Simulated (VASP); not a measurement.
# Ta in VASP: relaxation of the atoms with PBE

Aim: the relaxation of the atoms of Ta with PBE.

All numbers are computed with VASP 6.6.1; they aren't measurements. Logs are shortened: lines on timing, memory, paths and dates and some standing lists are left out, and cuts for length are marked.

## 1. The cell of the first run

The cell holds a slab with vacuum, 12 atoms: a = 4.671 Å, b = 4.671 Å, c = 28.487 Å, α = 90.00°, β = 90.00°, γ = 120.00°.

## 2. Relaxation of the atoms, PBE

INCAR reads:

```
PREC = Accurate
ENCUT = 520
EDIFF = 1E-7
ISMEAR = 0
SIGMA = 0.1
LREAL = False
LASPH = True
NELM = 100
ALGO = Normal
ISIF = 2
LWAVE = False
LCHARG = False
LDIPOL = True
IDIPOL = 3
DIPOL = 0.5 0.5 0.500
GGA = PE
IBRION = 2
NSW = 60
EDIFFG = -0.04
LUSENCCL = False
```

KPOINTS reads:

```
regular mesh
0
Gamma
  6 6 1
```

POSCAR reads:

```
Ta
1.0
    4.6705251400      0.0000000000      0.0000000000
   -2.3352625700      4.0447934200      0.0000000000
    0.0000000000      0.0000000000     28.4870364322
Ta
12
Selective dynamics
Direct
    0.6666666700      0.3333333300      0.3159331797  F F F
    0.3333333300      0.6666666700      0.3493998697  F F F
    0.0000000000      0.0000000000      0.3828665698  F F F
    0.6666666700      0.3333333300      0.4163332599  F F F
    0.3333333300      0.6666666700      0.4497999599  F F F
    0.0000000000      0.0000000000      0.4832666500  F F F
    0.6666666700      0.3333333300      0.5167333500  T T T
    0.3333333300      0.6666666700      0.5502000401  T T T
    0.0000000000      0.0000000000      0.5836667401  T T T
    0.6666666700      0.3333333300      0.6171334302  T T T
    0.3333333300      0.6666666700      0.6506001303  T T T
    0.0000000000      0.0000000000      0.6840668203  T T T
```

Potentials or basis: VASP PAW PBE potentials, release 64 (Ta_pv).

Launch:

```bash
> cat potpaw_PBE.64/Ta_pv/POTCAR > POTCAR
> mpirun -np 1 vasp_std > vasp.out
```

OUTCAR:

```text
PREC = Accurate
   ENCUT = 520
   EDIFF = 1E-7
   ISMEAR = 0
   LREAL = False
   LASPH = True
   NELM = 100
   ISIF = 2
   GGA = PE
   IBRION = 2
   NSW = 60
   EDIFFG = -0.04

 ion  position               nearest neighbor table
   1  0.667  0.333  0.316-   4 2.86   2 2.86   2 2.86   2 2.86   3 3.30   3 3.30   3 3.30
   2  0.333  0.667  0.349-   1 2.86   1 2.86   1 2.86   3 2.86   3 2.86   3 2.86   5 2.86   4 3.30
                             4 3.30   4 3.30
   3  0.000  0.000  0.383-   6 2.86   4 2.86   4 2.86   4 2.86   2 2.86   2 2.86   2 2.86   5 3.30
                             1 3.30   5 3.30   1 3.30   5 3.30   1 3.30
   4  0.667  0.333  0.416-   1 2.86   3 2.86   3 2.86   3 2.86   5 2.86   5 2.86   5 2.86   7 2.86
                             6 3.30   2 3.30   2 3.30   6 3.30   6 3.30   2 3.30
   5  0.333  0.667  0.450-   8 2.86   6 2.86   6 2.86   6 2.86   4 2.86   4 2.86   4 2.86   2 2.86
                             7 3.30   3 3.30   7 3.30   3 3.30   3 3.30   7 3.30
   6  0.000  0.000  0.483-   3 2.86   5 2.86   5 2.86   5 2.86   7 2.86   7 2.86   7 2.86   9 2.86
                             4 3.30   8 3.30   4 3.30   8 3.30   4 3.30   8 3.30
   7  0.667  0.333  0.517-  10 2.86   8 2.86   8 2.86   8 2.86   6 2.86   6 2.86   6 2.86   4 2.86
                             5 3.30   9 3.30   5 3.30   9 3.30   9 3.30   5 3.30
   8  0.333  0.667  0.550-   5 2.86   7 2.86   7 2.86   7 2.86   9 2.86   9 2.86   9 2.86  11 2.86
                            10 3.30  10 3.30   6 3.30   6 3.30   6 3.30  10 3.30
   9  0.000  0.000  0.584-  12 2.86  10 2.86  10 2.86  10 2.86   8 2.86   8 2.86   8 2.86   6 2.86
                             7 3.30  11 3.30   7 3.30   7 3.30  11 3.30  11 3.30
  10  0.667  0.333  0.617-   7 2.86   9 2.86   9 2.86   9 2.86  11 2.86  11 2.86  11 2.86   8 3.30
                             8 3.30  12 3.30  12 3.30  12 3.30   8 3.30
  11  0.333  0.667  0.651-  12 2.86  12 2.86  12 2.86  10 2.86  10 2.86  10 2.86   8 2.86   9 3.30
                             9 3.30   9 3.30
  12  0.000  0.000  0.684-   9 2.86  11 2.86  11 2.86  11 2.86  10 3.30  10 3.30  10 3.30

  LATTYP: Found a hexagonal cell.
 ALAT       =     4.6705251400
 C/A-ratio  =     6.0993219345

  Lattice vectors:

 A1 = (   4.6705251400,   0.0000000000,   0.0000000000)
 A2 = (  -2.3352625700,   4.0447934200,   0.0000000000)
 A3 = (   0.0000000000,   0.0000000000,  28.4870364322)

Analysis of symmetry for initial positions (statically):
=====================================================================
 Subroutine PRICEL returns:
 Original cell was already a primitive cell.

 Routine SETGRP: Setting up the symmetry group for a
 hexagonal supercell.

 Subroutine GETGRP returns: Found 12 space group operations
 (whereof  6 operations were pure point group operations)
 out of a pool of 24 trial point group operations.

The static configuration has the point symmetry C_3v.
 The point group associated with its full space group is D_3d.
[... 171 lines left out ...]

 number of electron     131.9999995 magnetization

 Free energy of the ion-electron system (eV)
  ---------------------------------------------------
  ext. energy  EPLUGINS =         0.00000000
  ---------------------------------------------------
  free energy    TOTEN  =      -134.53357775 eV

  energy without entropy =     -134.42583987  energy(sigma->0) =     -134.47970881

------------------------ aborting loop because EDIFF is reached ----------------------------------------

 vacuum level on the upper side and lower side of the slab       (xc-potential included)        -0.081        -0.075

  FORCE on cell =-STRESS in cart. coord.  units (eV):
  Direction    XX          YY          ZZ          XY          YZ          ZX
  --------------------------------------------------------------------------------------
  -------------------------------------------------------------------------------------
  Total       -5.9713851     -5.9713851     -7.5179865     -0.0000000      0.0000000      0.0000000
  in kB      -17.7777312    -17.7777312    -22.3822011     -0.0000000      0.0000000      0.0000000
  external PRESSURE =     -19.3125545 kB  Pullay stress =       0.0000000 kB
[... 73 lines left out ...]
  FREE ENERGIE OF THE ION-ELECTRON SYSTEM (eV)
  ---------------------------------------------------
  free  energy   TOTEN  =      -134.7867047873 eV

  energy  without entropy=     -134.6902948255  energy(sigma->0) =     -134.73849981

 dipolmoment           0.000000      0.000000     -0.052141 electrons x Angstroem

--------------------------------------- Ionic step        3  -------------------------------------------

 number of electron     131.9999993 magnetization

------------------------ aborting loop because EDIFF is reached ----------------------------------------
[... 225 lines left out ...]
--------------------------------------- Ionic step        8  -------------------------------------------

 number of electron     131.9999993 magnetization

 dipolmoment           0.000000      0.000000      0.035037 electrons x Angstroem

 Free energy of the ion-electron system (eV)
  ---------------------------------------------------
  ext. energy  EPLUGINS =         0.00000000
  ---------------------------------------------------
  free energy    TOTEN  =      -134.93556763 eV

  energy without entropy =     -134.85323838  energy(sigma->0) =     -134.89440301

 E-fermi :   0.1272     XC(G=0):  -5.9024

 val. band max:        0.1089111847   @ k =   0.1667   0.0000   0.0000
 cond. band min:       0.1359722573   @ k =   0.1667   0.1667   0.0000
 fundamental gap:      0.0270610726
 Fermi energy:         0.1272004045

 k-point     1 :       0.0000    0.0000    0.0000
  band No.  band energies     occupation
      1     -34.5153      2.00000
      2     -34.3288      2.00000
      3     -34.3178      2.00000
      4     -34.3178      2.00000
      5     -34.1513      2.00000
      6     -34.1513      2.00000
[... 556 lines left out ...]
     77       1.8972      0.00000
     78       1.9845      0.00000
 [bands above 78 left out]

------------------------ aborting loop because EDIFF is reached ----------------------------------------

 vacuum level on the upper side and lower side of the slab       (xc-potential included)         0.012        -0.315

  FORCE on cell =-STRESS in cart. coord.  units (eV):
  Direction    XX          YY          ZZ          XY          YZ          ZX
  --------------------------------------------------------------------------------------
  -------------------------------------------------------------------------------------
  Total       -3.9915752     -3.9915752     -5.2550346     -0.0000000      0.0000000     -0.0000000
  in kB      -11.8835327    -11.8835327    -15.6450456     -0.0000000      0.0000000     -0.0000000
  external PRESSURE =     -13.1373703 kB  Pullay stress =       0.0000000 kB
[... 27 lines left out ...]
  FREE ENERGIE OF THE ION-ELECTRON SYSTEM (eV)
  ---------------------------------------------------
  free  energy   TOTEN  =      -134.9355676301 eV

  energy  without entropy=     -134.8532383808  energy(sigma->0) =     -134.89440301

 reached required accuracy - stopping structural energy minimisation

 vacuum level on the upper side and lower side of the slab         3.817         3.482
```

CONTCAR:

```text
Ta
    1.000000000000000
     4.6705251399999996    0.0000000000000000    0.0000000000000000
    -2.3352625699999998    4.0447934200000004    0.0000000000000000
     0.0000000000000000    0.0000000000000000   28.4870364322000000
  Ta
    12
Selective dynamics
Direct
     0.6666666699999979    0.3333333300000021    0.3159331796999965   F   F   F
     0.3333333300000021    0.6666666699999979    0.3493998697000009   F   F   F
     0.0000000000000000    0.0000000000000000    0.3828665698000009   F   F   F
     0.6666666699999979    0.3333333300000021    0.4163332599000000   F   F   F
     0.3333333300000021    0.6666666699999979    0.4497999598999982   F   F   F
     0.0000000000000000    0.0000000000000000    0.4832666499999974   F   F   F
     0.6666666699999979    0.3333333300000021    0.5191983177089869   T   T   T
     0.3333333300000021    0.6666666699999979    0.5515581391663232   T   T   T
     0.0000000000000000    1.0000000000000000    0.5835394868232667   T   T   T
     0.6666666699999979    0.3333333300000021    0.6234517117344747   T   T   T
     0.3333333300000021    0.6666666699999979    0.6507311910865247   T   T   T
     0.0000000000000000    0.0000000000000000    0.6764106157323225   T   T   T

  0.00000000E+00  0.00000000E+00  0.00000000E+00
  0.00000000E+00  0.00000000E+00  0.00000000E+00
  0.00000000E+00  0.00000000E+00  0.00000000E+00
  0.00000000E+00  0.00000000E+00  0.00000000E+00
  0.00000000E+00  0.00000000E+00  0.00000000E+00
  0.00000000E+00  0.00000000E+00  0.00000000E+00
  0.00000000E+00  0.00000000E+00  0.00000000E+00
  0.00000000E+00  0.00000000E+00  0.00000000E+00
  0.00000000E+00  0.00000000E+00  0.00000000E+00
  0.00000000E+00  0.00000000E+00  0.00000000E+00
  0.00000000E+00  0.00000000E+00  0.00000000E+00
  0.00000000E+00  0.00000000E+00  0.00000000E+00
```

It took 12 min on 1 × NVIDIA H100 80GB with 1 thread of AMD EPYC 7R13 (Zen 3), shared host; peak memory 1.6 GiB.

What came out:

```yaml
Free_energy: -134.9356 eV
Energy_gained_by_relaxing: 33.5 meV/atom
Ionic_steps: 8
Band_gap_on_the_k_mesh: zero (band 66 reaches 0.27 eV, above the bottom of band 67 at -0.03 eV)
```

The path:
```
step  energy change (eV)  largest force on free atoms (eV/Å)  pressure (GPa)
   1              0.0000                              1.9486           -1.93
   2             -0.2531                              1.1586           -1.68
   3             -0.3499                              0.9750           -1.28
   4             -0.3941                              0.3713           -1.26
   5             -0.3964                              0.2322           -1.25
   6             -0.4012                              0.0891           -1.31
   7             -0.4014                              0.1020           -1.33
   8             -0.4020                              0.0304           -1.31
```

Final structure:
```
CELL_PARAMETERS angstrom
4.67053 0.00000 0.00000
-2.33526 4.04479 0.00000
0.00000 0.00000 28.48704
ATOMIC_POSITIONS crystal
Ta 0.66667 0.33333 0.31593
Ta 0.33333 0.66667 0.34940
Ta 0.00000 0.00000 0.38287
Ta 0.66667 0.33333 0.41633
Ta 0.33333 0.66667 0.44980
Ta 0.00000 0.00000 0.48327
Ta 0.66667 0.33333 0.51920
Ta 0.33333 0.66667 0.55156
Ta 0.00000 0.00000 0.58354
Ta 0.66667 0.33333 0.62345
Ta 0.33333 0.66667 0.65073
Ta 0.00000 0.00000 0.67641
```

Levels at points of the mesh, in eV from the Fermi level:
| k point | band 62 | band 63 | band 64 | band 65 | band 66 | band 67 | band 68 | band 69 | band 70 | band 71 |
| --- | --- | --- | --- | --- | --- | --- | --- | --- | --- | --- |
| (0.00, 0.00, 0.00) | -0.62 | -0.62 | -0.38 | -0.38 | -0.35 | -0.03 | 0.11 | 0.11 | 0.29 | 0.49 |
| (0.50, 0.00, 0.00) | -0.76 | -0.60 | -0.55 | -0.28 | -0.07 | 0.02 | 0.14 | 0.35 | 0.66 | 0.92 |

Caveat: spin-orbit coupling is left out, which moves the levels of the heavy elements.
